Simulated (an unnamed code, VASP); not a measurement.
# SiNi3 (Pm-3m): VASP beside the unnamed code, part 2 of 2

One calculation is typed for both programs; each brings its own data sets. How far apart do they land? The cell is taken from a series of runs on this material, whose earlier steps may have relaxed, scaled, displaced or heated it; both programs get it as it stands.

VASP 6.6.1 and the unnamed code.

So far: Set-up; VASP: relaxation of cell and atoms, PBEsol.

### 3. The unnamed code: relaxation of cell and atoms, PBEsol

Level of this step: the unnamed code beside VASP: Kohn-Sham DFT, plane waves, PBEsol (unnamed code).

The unnamed code runs on its PAW soft_1 files.

The same cell, functional, mesh and smearing now go to the unnamed code.

input.yaml reads:

```yaml
crystal:
  lattice:
    - [3.4637401, 0.0, 0.0]
    - [0.0, 3.4637401, 0.0]
    - [0.0, 0.0, 3.4637401]
  atoms:
    - { symbol: Si, position: [0.0, 0.0, 0.0] }
    - { symbol: Ni, position: [0.0, 0.5, 0.5] }
    - { symbol: Ni, position: [0.5, 0.5, 0.0] }
    - { symbol: Ni, position: [0.5, 0.0, 0.5] }
basis:
  ecutwfc: 420
  xc_grid: 2
hamiltonian:
  xc: pbesol
  pseudopotentials: { kind: paw, paw: { folder: soft_1 }, xc_functional: pbe }
kpoints:
  mp_grid: { grid: [11, 11, 11] }
scf:
  occupations: { method: fermi_dirac, width: 0.05 }
  max_iter: 150
output:
  forces: true
  stress: true
relax:
  f_tol: 0.01
  max_steps: 60
  cell: {}
checkpoint:
  write: "../pbesol.run"
  compress: false
  write_wavefunctions: false
  write_every: 100000
```

Command:

```bash
dft run input.yaml --threads 4 --pin off --max-ram 6594MiB --backend cpu --events-out ev --progress --plain --runs-dir out
```

Numbers of over 12 decimals in the logs are rounded to 6 here.

Log:

```text
Engine: dft, aarch64-unknown-linux-gnu
Pseudopotentials: kind: paw
Pseudopotential: Si, paw, valence charge 4, recommended cutoff 420 eV (normal), soft_1/Si.paw
Pseudopotential: Ni, paw, valence charge 18, recommended cutoff 420 eV (normal), soft_1/Ni.paw
Functional definition: PBEsol
  exchange = pbesol_x
  correlation = pbesol_c
Crystal: 4 atoms, lattice volume = 41.556 Å³
Basis set: ecut = 420 eV, 799 PW (Γ), exchange–correlation on 48×48×48 points (8 copies of the dense FFT grid, shifted against one another)
Bands: 35, of which v1, the nominal top of the filled ones, is band 29 counted from 1 (28 counted from 0)
Symmetry: 48 space group operations
Space group: Pm-3m (ITA 221), of the structure as read, at distance tolerance 3.5e-5 Å
k-points: 56 of 1331
Non-local potential: Si, projectors of the file, l = 0: 2, l = 1: 2, l = 2: 1
Non-local potential: Ni, projectors of the file, l = 0: 3, l = 1: 2, l = 2: 3, l = 3: 1
PAW form: soft (Blöchl's): semilocal exchange-correlation on the pseudo side does not see the compensation charge
PAW frozen core: Si, regenerated for the run's functional, and the local potential with it (the file was generated under x = pbe(κ = 0.804, μ = 0.219515), c = pbe(β = 0.066725))
PAW frozen core: Ni, regenerated for the run's functional, and the local potential with it (the file was generated under x = pbe(κ = 0.804, μ = 0.219515), c = pbe(β = 0.066725))
PAW one-centre angular grid: Si, 110 points (default); XC on 64 Gauss nodes
PAW one-centre angular grid: Ni, 590 points (default); XC on 64 Gauss nodes
Initial density: superposition of atomic densities (chi_scale 0.1, normalization cell, long waves kept (reshape's long-wave potential 0.00 eV rms))
Initial wavefunctions: pseudopotential atomic-orbital guess
Functional: x = pbesol(κ = 0.804, μ = 0.123457), c = pbesol(β = 0.046)
SCF iter   1: F=—  HF=-18039.091270 eV  |F-HF|=—  |Δ(HF+E_count)|=         —  Δρ=5.04e-2  dr2=1.63e0  ethr=3.10e-3  ⟨swp⟩=5.4  Hψ=7230  notcnv=0
preconditioner: auto → Kerker (q_TF=auto, 2.884 Å⁻¹)  [metal: Δε(μ)=0.170 eV  Ē_g=7.904 eV  σ=0.050 eV  W_gap=0.48  n_scr=18 (ndim 8)  ℏωp=33.6 eV  f_vac=0.000  D(μ)=1.51/eV (n_scr^D=6)]
SCF iter   2: F=—  HF=-18038.800270 eV  |F-HF|=—  |Δ(HF+E_count)|=   2.91e-1  Δρ=2.97e-2  dr2=7.02e-1  ethr=2.81e-3  ⟨swp⟩=2.0  Hψ=2689  notcnv=0  defer=40
SCF iter   3: F=—  HF=-18038.578771 eV  |F-HF|=—  |Δ(HF+E_count)|=   2.21e-1  Δρ=1.50e-2  dr2=9.57e-2  ethr=1.21e-3  ⟨swp⟩=2.9  Hψ=3276  notcnv=0  defer=40
SCF iter   4: F=—  HF=-18038.558531 eV  |F-HF|=—  |Δ(HF+E_count)|=   2.02e-2  Δρ=2.51e-3  dr2=1.39e-3  ethr=1.65e-4  ⟨swp⟩=2.6  Hψ=3122  notcnv=0  defer=40
SCF iter   5: F=—  HF=-18038.558764 eV  |F-HF|=—  |Δ(HF+E_count)|=   2.33e-4  Δρ=9.00e-4  dr2=2.95e-4  ethr=2.40e-6  ⟨swp⟩=2.2  Hψ=4077  notcnv=0  defer=34
SCF iter   6: F=—  HF=-18038.558641 eV  |F-HF|=—  |Δ(HF+E_count)|=   1.23e-4  Δρ=1.36e-4  dr2=1.03e-5  ethr=5.09e-7  ⟨swp⟩=2.0  Hψ=2805  notcnv=0  defer=34
SCF iter   7: F=—  HF=-18038.558506 eV  |F-HF|=—  |Δ(HF+E_count)|=   1.36e-4  Δρ=7.24e-5  dr2=2.10e-6  ethr=1.77e-8  ⟨swp⟩=2.0  Hψ=3479  notcnv=0  defer=34
SCF iter   8: F=—  HF=-18038.558505 eV  |F-HF|=—  |Δ(HF+E_count)|=   8.25e-7  Δρ=2.13e-5  dr2=2.17e-7  ethr=3.63e-9  ⟨swp⟩=2.0  Hψ=2805  notcnv=0  defer=34
SCF iter   9: F=-18038.558505 eV  HF=-18038.558505 eV  |F-HF|=2.55e-9  |Δ(HF+E_count)|=   1.05e-7  Δρ=3.36e-6  dr2=4.24e-9  ethr=1.72e-10  ⟨swp⟩=4.1  Hψ=7063  notcnv=0
SCF 1 converged in 9 iterations: F = -18038.558505 eV  dr2 = 4.24e-9
  greatest PAW one-centre occupation: 1.001 electrons in one spin orbital (limit 2), on the Ni atom at site 1 (counted from 0), in its partial waves of l = 1
relax step   1: F+E_penalty+E_count = -18038.55850465 eV  Δ(F+E_penalty+E_count) = +0.000e0 eV  max|allowed force component| = 3.931e-28 eV/Å  Δτ_max = 0.0000 Å  P = -0.488 GPa  Ω = 41.556 Å³  (9 SCF iters, dr2 threshold 1.00e-7 eV, accepted)
[...]
relax step   2: F+E_penalty+E_count = -18038.55862100 eV  Δ(F+E_penalty+E_count) = -1.164e-4 eV  max|allowed force component| = 3.031e-29 eV/Å  Δτ_max = 0.0000 Å  P = -0.242 GPa  Ω = 41.513 Å³  energy of the carried Pulay correction = +1.830e-5 eV  (6 SCF iters, dr2 threshold 4.00e-7 eV, accepted)
[...]
relax step   3: F+E_penalty+E_count = -18038.55867064 eV  Δ(F+E_penalty+E_count) = -4.963e-5 eV  max|allowed force component| = 7.593e-30 eV/Å  Δτ_max = 0.0000 Å  P = +0.001 GPa  Ω = 41.471 Å³  energy of the carried Pulay correction = +3.624e-5 eV  (6 SCF iters, dr2 threshold 1.46e-7 eV, accepted)
[...]
relax step   4: F+E_penalty+E_count = -18038.55863235 eV  Δ(F+E_penalty+E_count) = +3.829e-5 eV  max|allowed force component| = 1.821e-29 eV/Å  Δτ_max = 0.0000 Å  P = +0.002 GPa  Ω = 41.471 Å³  stress off target by 1.77e-3 GPa  SCF on the basis re-selected at this cell (its energy is not comparable with the rows above)  (8 SCF iters)
basis re-selected at this cell: Δ(F+E_penalty+E_count) = +3.829e-5 eV, ΔP = +0.001 GPa vs the last step (what re-selecting the basis moved, of the pressure what is left beyond the Pulay correction that the steps carried, after the strain that the cell walked since its last selection, with what the two solves' SCF thresholds leave and, on support functions, any second-order correction that the steps lacked; it is no m [...]
SCF converged after 8 iterations
Free energy (F): -18038.558632 eV
Harris-Foulkes:  -18038.558632 eV  (|F-HF|=7.28e-12)
Internal energy: -18038.542368 eV  (E = F + TS)
E sigma→0 (E₀):  -18038.550500 eV
Entropy (-TS):   -0.016264 eV (-4.066 meV/atom)
Fermi energy:    18.030378 eV
--- Per-component energies (eV) ---
  E_band       = -816.836478
  E_kinetic    = 1072.685031
  E_local      = -9348.664198  (includes V_loc(G=0)·N_el)
  E_nonlocal   = -326.524230
  E_hartree    = 5033.923286
  E_xc         = -397.769902
  E_vxc        = -491.075569  (∫ρ·V_xc dr)
  E_paw        = -5362.989775  (= ΣΔE_a)
  E_vpaw       = -1791.106752  (= ΣTr[D̂ρ^β])
  E_aug_tail   = 0.002668  (compensation charges beyond the density's cutoff)
  E_ewald      = -8709.828677
  E_core_change = 0.623428  (= ΣΔE_core)
  E_smearing   = -0.016264  (= −TS)
  E_closure    = -0.000000  (closes the sum)
  Σ components = -18038.558632   (vs F -18038.558632, Δ=0.00e0)
--- Forces (eV/Å), atoms counted from 1 ---
  atom   1  Si    -0.00000000     0.00000000     0.00000000
  atom   2  Ni    -0.00000000    -0.00000000     0.00000000
  atom   3  Ni     0.00000000     0.00000000     0.00000000
  atom   4  Ni    -0.00000000    -0.00000000     0.00000000
  max |Σ_I F_I| component: 2.14e-29 eV/Å
--- Stress (GPa, compression-positive) ---
        0.001771      -0.000000      -0.000000
       -0.000000       0.001771       0.000000
       -0.000000       0.000000       0.001771
  P = ⅓ Tr σ = 0.0018 GPa (0.018 kbar)
--- Relaxed structure (3 steps of the walk, 3 accepted, 1 SCFs on fresh bases) ---
  F+E_penalty+E_count = -18038.55863235 eV   max|allowed force component| = 1.821e-29 eV/Å   (the final SCF, on the basis selected at the relaxed cell)
  cell:  # Å, volume = 41.4711 Å³
    - [3.461373, 0, 0]
    - [0, 3.461373, 0.0]
    - [0, 0.0, 3.461373]
  atoms:
    - { symbol: Si, position: [0, 0, 0] }
    - { symbol: Ni, position: [0, 0.5, 0.5] }
    - { symbol: Ni, position: [0.5, 0.5, 0] }
    - { symbol: Ni, position: [0.5, 0, 0.5] }
```

Wall time 6.9 s (4 threads of Arm Neoverse N1, shared host); peak memory 0.38 GiB.

Reading the cycles: dr2 is the Hartree energy of the density residual (eV), the measure of convergence; HF is the Harris–Foulkes estimate of the energy, which meets the free energy F at convergence.

### 4. Differences

Known differences besides the potentials themselves: the data sets hold 58 valence electrons in the unnamed code (on its PAW soft_1 files) and 34 in VASP; the cutoff is 420 eV in the unnamed code and 600 eV in VASP; the unnamed code makes its cores anew for this functional, VASP keeps those of its PBE data sets; the unnamed code adds a Pulay correction to the stress that steers its cell, VASP none. Total energies have different zeros and are not compared.

Compared:

```csv
quantity,unnamed code,VASP,difference
volume (Å³),41.47,41.47,+0.01 %
"edge a after relaxation, in the typed setting (Å)",3.461,3.461,+0.01 %
```

### 5. Summary of results

```json
{"difference in volume (relaxation of cell and atoms, PBEsol)": "0.011 %"}
```

**Reading.** The difference in volume is 0.011 % (relaxation of cell and atoms, PBEsol), within the 1.2 % picked in this series as the mark of a large difference, as far as the stopping tolerances let one tell. The data sets hold unlike numbers of valence electrons (58 in the unnamed code and 34 in VASP), so part of the differences may come from the potentials. Such differences can come from data sets, numerical settings and the points named under the comparisons, not from the functional's error against experiment.

[Lines on the potential files, build, host, timing and source positions are cut from VASP's logs without a mark.]

[Logs are printed without paths, hosts, clocks, repeated set-up lines and the standing remarks that a program may print on its own settings, such as how far it seeks lower states.]

[Hosts, paths, dates, database ids (printed as entryN), source tags and the programs' standing remarks are cut or masked in the printed files.]

[VASP runs that did not converge can be left out without a line of their own.]
